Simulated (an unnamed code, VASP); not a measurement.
## NaH: VASP beside the unnamed code

One calculation is typed for both programs; each brings its own data sets and cutoff. How far apart do they land? The cell comes out of the VASP series on this material, whose earlier steps may have relaxed, scaled or displaced it; both programs get it as it stands.

Main program and level: unnamed code; plane waves, with VASP 6.6.1 beside it; relaxation of cell and atoms at LDA and relaxation of cell and atoms at HSE06.

**1. Starting point**

The structure is cubic, space group Fm-3m (No. 225). The conventional cell has a = 4.683 Å, b = 4.683 Å, c = 4.683 Å, α = 90.00°, β = 90.00°, γ = 90.00°. Na has 6 H at 2.34 Å nearest. Nearest to H lie 6 Na at 2.34 Å. Farther neighbours are not listed.

**2. The unnamed code: relaxation of cell and atoms, LDA**

The unnamed code runs on its default PAW (the set named soft_2) files.

The relaxed volume is the usual yardstick between codes: its relative difference is about their pressure difference at one cell divided by the bulk modulus.

File input.yaml:

```yaml
crystal:
  lattice:
    - [0.0, 2.3414218454, 2.3414218454]
    - [2.3414218454, 0.0, 2.3414218454]
    - [2.3414218454, 2.3414218454, 0.0]
  atoms:
    - { symbol: Na, position: [0.0, 0.0, 0.0] }
    - { symbol: H, position: [0.5, 0.5, 0.5] }
hamiltonian:
  xc: lda
  pseudopotentials: { kind: paw }
kpoints:
  mp_grid: { grid: [8, 8, 8] }
scf:
  occupations: { method: gaussian, width: 0.03 }
relax:
  f_tol: 0.01
  max_steps: 60
  cell: { stress_tol: 0.05 }
output:
  forces: true
  stress: true
```

Run with:

```console
dft run input.yaml --threads 4 --pin off --max-ram 9216MiB --backend cpu --events-out ev --progress --plain --runs-dir out
```

Numbers of over 12 decimals in the logs are rounded to 6 here.

Output:

```text
Engine: dft, x86_64-unknown-linux-gnu
Pseudopotentials: kind: paw
Pseudopotential: Na, paw, valence charge 9, recommended cutoff 420 eV (normal), Na.paw
Pseudopotential: H, paw, valence charge 1, recommended cutoff 420 eV (normal), H.paw
Functional definition: SPW92
  exchange = slater_x
  correlation = pw_c
Crystal: 2 atoms, lattice volume = 25.673 Å³
Basis set: ecut = 420 eV, 531 PW (Γ)
Bands: 9, of which v1, the nominal top of the filled ones, is band 5 counted from 1 (4 counted from 0)
Symmetry: 48 space group operations
Space group: Fm-3m (ITA 225), of the structure as read, at distance tolerance 3.0e-5 Å
k-points: 29 of 512
Non-local potential: Na, projectors of the file, l = 0: 3, l = 1: 2, l = 2: 1
Non-local potential: H, projectors of the file, l = 0: 2, l = 1: 1
PAW form: soft (Blöchl's): semilocal exchange-correlation on the pseudo side does not see the compensation charge
PAW frozen core: Na, regenerated for the run's functional, and the local potential with it (the file was generated under x = pbe(κ = 0.804, μ = 0.219515), c = pbe(β = 0.066725))
PAW one-centre angular grid: Na, 110 points (default); XC on 64 Gauss nodes
PAW one-centre angular grid: H, 110 points (default); XC on 64 Gauss nodes
Initial density: superposition of atomic densities (neutral atoms: chi_scale 0, normalization atom), corrected by the library's trained network
Initial wavefunctions: pseudopotential atomic-orbital guess
Functional: x = slater, c = lda
SCF iter   1: F=—  HF=-1482.701140 eV  |F-HF|=—  |Δ(HF+E_count)|=         —  Δρ=1.26e-2  dr2=3.08e-2  ethr=1.77e-3  ⟨swp⟩=5.7  Hψ=1755  notcnv=0
preconditioner: auto → none  [insulator: Δε(μ)=3.384 eV  Ē_g=11.382 eV  σ=0.030 eV  W_gap=1.00  n_scr=8 (ndim 8)  ℏωp=10.4 eV  f_vac=0.000  D(μ)=0.00/eV (n_scr^D=0)  ε∞_Penn≈1.8]
SCF iter   2: F=—  HF=-1482.687735 eV  |F-HF|=—  |Δ(HF+E_count)|=   1.34e-2  Δρ=3.16e-3  dr2=2.28e-3  ethr=3.08e-4  ⟨swp⟩=2.0  Hψ=559  notcnv=0
SCF iter   3: F=—  HF=-1482.686871 eV  |F-HF|=—  |Δ(HF+E_count)|=   8.64e-4  Δρ=1.57e-4  dr2=2.84e-6  ethr=2.28e-5  ⟨swp⟩=2.1  Hψ=329  notcnv=0
SCF iter   4: F=—  HF=-1482.686871 eV  |F-HF|=—  |Δ(HF+E_count)|=   2.34e-7  Δρ=6.48e-5  dr2=2.86e-7  ethr=2.84e-8  ⟨swp⟩=2.1  Hψ=387  notcnv=0
iter 5 did not close the SCF: its close was put off for the readings that it lacked (scf_convergence_deferred on its scf_iter line)
SCF iter   5: F=-1482.686871 eV  HF=-1482.686871 eV  |F-HF|=7.26e-10  |Δ(HF+E_count)|=   3.15e-7  Δρ=7.67e-6  dr2=8.01e-9  ethr=2.86e-9  ⟨swp⟩=2.0  Hψ=293  notcnv=0
SCF iter   6: F=-1482.686871 eV  HF=-1482.686871 eV  |F-HF|=1.05e-11  |Δ(HF+E_count)|=   1.79e-9  Δρ=1.04e-6  dr2=8.10e-11  ethr=8.01e-11  ⟨swp⟩=1.1  Hψ=783  notcnv=0
SCF 1 converged in 6 iterations: F = -1482.686871 eV  dr2 = 8.10e-11
  greatest PAW one-centre occupation: 0.999 electrons in one spin orbital (limit 2), on the Na atom at site 0 (counted from 0), in its partial waves of l = 0
relax step   1: F+E_penalty+E_count = -1482.68687086 eV  Δ(F+E_penalty+E_count) = +0.000e0 eV  max|allowed force component| = 7.221e-31 eV/Å  Δτ_max = 0.0000 Å  P = +0.121 GPa  Ω = 25.673 Å³  (6 SCF iters, dr2 threshold 1.00e-7 eV, accepted)
[...]
relax step   2: F+E_penalty+E_count = -1482.68686997 eV  Δ(F+E_penalty+E_count) = +8.896e-7 eV  max|allowed force component| = 8.217e-31 eV/Å  Δτ_max = 0.0000 Å  P = +0.005 GPa  Ω = 25.779 Å³  energy of the carried Pulay correction = -4.258e-5 eV  (3 SCF iters, dr2 threshold 3.64e-8 eV, accepted)
[...]
relax step   3: F+E_penalty+E_count = -1482.68692130 eV  Δ(F+E_penalty+E_count) = -5.133e-5 eV  max|allowed force component| = 2.496e-31 eV/Å  Δτ_max = 0.0000 Å  P = +0.006 GPa  Ω = 25.779 Å³  stress off target by 5.93e-3 GPa  SCF on the basis re-selected at this cell (its energy is not comparable with the rows above)  (4 SCF iters)
basis re-selected at this cell: Δ(F+E_penalty+E_count) = -5.133e-5 eV, ΔP = +0.001 GPa vs the last step (what re-selecting the basis moved, of the pressure what is left beyond the Pulay correction that the steps carried, after the strain that the cell walked since its last selection, with what the two solves' SCF thresholds leave and, on support functions, any second-order correction that the steps lacked; it is no m [...]
SCF converged after 4 iterations
Free energy (F): -1482.686921 eV
Harris-Foulkes:  -1482.686921 eV  (|F-HF|=6.82e-13)
Internal energy: -1482.686921 eV  (E = F + TS)
E sigma→0 (E₀):  -1482.686921 eV
Fermi energy:    2.973355 eV
--- Per-component energies (eV) ---
  E_band       = -222.415120
  E_kinetic    = 133.917466
  E_local      = -1298.384626  (includes V_loc(G=0)·N_el)
  E_nonlocal   = 118.068160
  E_hartree    = 462.966087
  E_xc         = -47.050277
  E_vxc        = -61.261874  (∫ρ·V_xc dr)
  E_paw        = -244.994047  (= ΣΔE_a)
  E_vpaw       = -40.685362  (= ΣTr[D̂ρ^β])
  E_aug_tail   = -0.001090  (compensation charges beyond the density's cutoff)
  E_ewald      = -607.349485
  E_core_change = 0.140890  (= ΣΔE_core)
  E_smearing   = -0.000000  (= −TS)
  E_closure    = 0.000000  (closes the sum)
  Σ components = -1482.686921   (vs F -1482.686921, Δ=0.00e0)
--- Forces (eV/Å), atoms counted from 1 ---
  atom   1  Na     0.00000000     0.00000000     0.00000000
  atom   2  H      0.00000000    -0.00000000     0.00000000
  max |Σ_I F_I| component: 5.05e-31 eV/Å
--- Stress (GPa, compression-positive) ---
        0.005932       0.000000       0.000000
        0.000000       0.005932       0.000000
        0.000000       0.000000       0.005932
  P = ⅓ Tr σ = 0.0059 GPa (0.059 kbar)
--- Relaxed structure (2 steps of the walk, 2 accepted, 1 SCFs on fresh bases) ---
  F+E_penalty+E_count = -1482.68692130 eV   max|allowed force component| = 2.496e-31 eV/Å   (the final SCF, on the basis selected at the relaxed cell)
  cell:  # Å, volume = 25.7794 Å³
    - [0, 2.344665, 2.344665]
    - [2.344665, 0, 2.344665]
    - [2.344665, 2.344665, 0]
  atoms:
    - { symbol: Na, position: [0, 0, 0] }
    - { symbol: H, position: [0.5, 0.5, 0.5] }
```

Elapsed: 1.6 s, on 4 threads of Intel Xeon Platinum 8488C (Sapphire Rapids), shared host; peak memory 0.33 GiB; 2.2 s of CPU time.

**3. VASP: relaxation of cell and atoms, LDA**

The same cell, functional (in two slightly different forms), mesh and smearing now go to VASP, with its own data sets and cutoff.

Lines of VASP's logs that name or quote its potential files are left out.

File INCAR:

```
SYSTEM = NaH
PREC = Accurate
ENCUT = 450
EDIFF = 1E-06
NELM = 100
ISMEAR = 0
SIGMA = 0.03
LREAL = .FALSE.
ALGO = Normal
GGA = CA
NBANDS = 10
LORBIT = 11
LWAVE = .FALSE.
LCHARG = .FALSE.
KPAR = 4
IBRION = 2
NSW = 50
ISIF = 3
EDIFFG = -0.006
```

File POSCAR:

```
NaH
1.0
    0.0000000000      2.3414218454      2.3414218454
    2.3414218454      0.0000000000      2.3414218454
    2.3414218454      2.3414218454      0.0000000000
Na H
1 1
Direct
    0.0000000000      0.0000000000      0.0000000000
    0.5000000000      0.5000000000      0.5000000000
```

File KPOINTS:

```
Automatic mesh
0
Gamma
8 8 8
0 0 0
```

PAW data sets: Na_pv and H (LDA family, release 64).

Run with:

```console
mpirun -np 4 vasp_std
```

Output:

```text
[banner, memory and clock lines left out]
running    4 mpi-ranks, on    1 nodes
 distrk:  each k-point on    1 cores,    4 groups
 distr:  one band on    1 cores,    1 groups

 POSCAR found type information on POSCAR NaH
 POSCAR found :  2 types and       2 ions
 LDA part: xc-table for (Slater(with rela. corr.)+CA(PZ))
 , standard interpolation
 POSCAR, INCAR and KPOINTS ok, starting setup
 FFT: planning ... GRIDC
 FFT: planning ... GRID_SOFT
 FFT: planning ... GRID
 WAVECAR not read
 entering main loop
       N       E                     dE             d eps       ncg     rms          rms(c)
DAV:   1     0.281080548309E+02    0.28108E+02   -0.43903E+03   588   0.752E+02
DAV:   2    -0.503177529075E+01   -0.33140E+02   -0.32721E+02   594   0.169E+02
DAV:   3    -0.582855503473E+01   -0.79678E+00   -0.79613E+00   722   0.280E+01
DAV:   4    -0.583275462707E+01   -0.41996E-02   -0.41993E-02   638   0.200E+00
DAV:   5    -0.583279285345E+01   -0.38226E-04   -0.38226E-04   666   0.192E-01    0.309E+00
DAV:   6    -0.550323595862E+01    0.32956E+00   -0.32059E-01   656   0.340E+00    0.144E+00
DAV:   7    -0.540624213644E+01    0.96994E-01   -0.30355E-01   640   0.233E+00    0.304E-01
DAV:   8    -0.540707703528E+01   -0.83490E-03   -0.68907E-03   664   0.108E+00    0.651E-02
DAV:   9    -0.540694217371E+01    0.13486E-03   -0.90969E-04   780   0.361E-01    0.218E-02
DAV:  10    -0.540692203905E+01    0.20135E-04   -0.62719E-05   650   0.509E-02    0.303E-03
DAV:  11    -0.540692250016E+01   -0.46110E-06   -0.17595E-06   632   0.865E-03
   1 F= -.54069225E+01 E0= -.54069225E+01  d E =-.540692E+01
 curvature:   0.00 expect dE= 0.000E+00 dE for cont linesearch  0.000E+00
 trial: gam= 0.00000 g(F)=  0.113E-61 g(S)=  0.549E-04 ort = 0.000E+00 (trialstep = 0.100E+01)
 search vector abs. value=  0.549E-04
 bond charge predicted
       N       E                     dE             d eps       ncg     rms          rms(c)
DAV:   1    -0.540711159237E+01   -0.18955E-03   -0.43070E-03   638   0.116E+00    0.787E-02
DAV:   2    -0.540700475005E+01    0.10684E-03   -0.10240E-04   638   0.183E-01    0.408E-02
DAV:   3    -0.540696608485E+01    0.38665E-04   -0.48557E-05   646   0.122E-01    0.374E-03
DAV:   4    -0.540696380682E+01    0.22780E-05   -0.18540E-06   400   0.244E-02    0.691E-04
DAV:   5    -0.540696370978E+01    0.97037E-07   -0.91540E-08   308   0.468E-03
   2 F= -.54069637E+01 E0= -.54069637E+01  d E =-.412096E-04
 trial-energy change:   -0.000041  1 .order   -0.000038   -0.000055   -0.000021
 step:   1.6125(harm=  1.6125)  dis= 0.00000  next Energy=    -5.406967 (dE=-0.443E-04)
 reached required accuracy - stopping structural energy minimisation
```

OUTCAR, selected parts (step 3):

```text
ion  position               nearest neighbor table
   1  0.000  0.000  0.000-
   2  0.500  0.500  0.500-

  LATTYP: Found a face centered cubic cell.
 ALAT       =     4.6828436908

 Subroutine GETGRP returns: Found 48 space group operations
 (whereof 48 operations were pure point group operations)

The static configuration has the point symmetry O_h .

 Found     29 irreducible k-points:

   k-points           NKPTS =     29   k-points in BZ     NKDIM =     29   number of bands    NBANDS=     10

   dimension x,y,z NGX =    24 NGY =   24 NGZ =   24
   dimension x,y,z NGXF=    48 NGYF=   48 NGZF=   48

   ENCUT  =  450.0 eV  33.07 Ry    5.75 a.u.   5.73  5.73  5.73*2*pi/ulx,y,z

   NELECT =       8.0000    total number of electrons

 k-points in reciprocal lattice and weights: Automatic mesh
   0.00000000  0.00000000  0.00000000       0.002
   0.12500000  0.00000000  0.00000000       0.016
   0.25000000  0.00000000  0.00000000       0.016
   0.37500000  0.00000000  0.00000000       0.016
   0.50000000  0.00000000  0.00000000       0.008
   0.12500000  0.12500000  0.00000000       0.012
   0.25000000  0.12500000  0.00000000       0.047
   0.37500000  0.12500000  0.00000000       0.047
   0.50000000  0.12500000  0.00000000       0.047
[...]
-0.37500000  0.50000000  0.12500000       0.023
  -0.25000000  0.50000000  0.25000000       0.012

 average (electrostatic) potential at core
       1 -47.3477       2 -33.7632

 E-fermi :  -0.6480

 k-point     1 :       0.0000    0.0000    0.0000
  band No.  band energies     occupation
      1     -22.9105      2.00000
      2     -22.9105      2.00000
      3     -22.9105      2.00000
      4      -4.9648      2.00000
      5      10.3778      0.00000
      6      15.0034      0.00000
      7      15.0034      0.00000
      8      15.0034      0.00000
      9      16.2574      0.00000
    ...

 k-point     2 :       0.1250    0.0000    0.0000
  band No.  band energies     occupation
      1     -22.9310      2.00000
      2     -22.9129      2.00000
      3     -22.9129      2.00000
      4      -4.6686      2.00000
      5       9.2908      0.00000
      6      12.4217      0.00000
      7      14.2701      0.00000
      8      14.2701      0.00000
      9      17.1232      0.00000
    ...

 k-point     3 :       0.2500    0.0000    0.0000
  band No.  band energies     occupation
      1     -22.9793      2.00000
      2     -22.9186      2.00000
      3     -22.9186      2.00000
      4      -3.8241      2.00000
      5       6.5620      0.00000
      6      11.0671      0.00000
      7      13.4544      0.00000
      8      13.4544      0.00000
      9      17.0781      0.00000
    ...

  Total       -0.0104641     -0.0104641     -0.0104641      0.0000000      0.0000000      0.0000000
  in kB       -0.6543510     -0.6543510     -0.6543510      0.0000000      0.0000000      0.0000000
  external PRESSURE =      -0.6543510 kB  Pullay stress =       0.0000000 kB

  energy-cutoff  :      450.00
  volume of cell :       25.62
      direct lattice vectors                 reciprocal lattice vectors
     0.000000000  2.339865884  2.339865884    -0.213687461  0.213687461  0.213687461
     2.339865884 -0.000000000  2.339865884     0.213687461 -0.213687461  0.213687461
     2.339865884  2.339865884  0.000000000     0.213687461  0.213687461 -0.213687461

 POSITION                                       TOTAL-FORCE (eV/Angst)
 -----------------------------------------------------------------------------------
      0.00000      0.00000      0.00000         0.000000      0.000000      0.000000
      2.33987      2.33987      2.33987        -0.000000     -0.000000     -0.000000
 -----------------------------------------------------------------------------------
    total drift:                                0.000000     -0.000000     -0.000000

  FREE ENERGIE OF THE ION-ELECTRON SYSTEM (eV)
  ---------------------------------------------------
  free  energy   TOTEN  =        -5.4069637098 eV

  energy  without entropy=       -5.4069637098  energy(sigma->0) =       -5.40696371

 reached required accuracy - stopping structural energy minimisation

 total charge
# of ion       s       p       d       tot
------------------------------------------
    1        0.073   5.996   0.000   6.069
    2        0.503   0.001   0.000   0.504
--------------------------------------------------
tot          0.576   5.997   0.000   6.573

[... 3 further parts left out ...]
```

**4. Differences**

Known differences besides the PAW data sets themselves: the two LDA forms differ slightly; both relaxations stop at a tolerance, which leaves soft axes loose, and VASP keeps its plane-wave basis; the data sets hold 10 valence electrons in the unnamed code (default PAW (the set named soft_2) files) and 8 in VASP; the cutoff is 420 eV in the unnamed code and 450 eV in VASP; the unnamed code makes its cores anew for this functional, VASP keeps those of its LDA data sets; the unnamed code adds a Pulay correction to the stress that steers its cell, VASP none. Total energies have different zeros and are not compared.

Compared:

| quantity | unnamed code | VASP | difference |
| --- | --- | --- | --- |
| volume (Å³) | 25.78 | 25.62 | +0.62 % |
| edge a after relaxation, in the typed setting (Å) | 3.316 | 3.309 | +0.21 % |

The walks stopped with 0.01 GPa left in the unnamed code and -0.07 GPa in VASP; each walk ends within a tolerance, so the volume difference is uncertain by about these residues over the bulk modulus, most in soft cells.

(Part 1 of 2 ends here.)

[Lines on the potential files, build, host, timing and source positions are cut from VASP's logs without a mark.]

[Logs are printed without paths, hosts, clocks, repeated set-up lines and the standing remarks that a program may print on its own settings, such as how far it seeks lower states.]

[Hosts, paths, dates, database ids (printed as entryN), source tags and the programs' standing remarks are cut or masked in the printed files.]
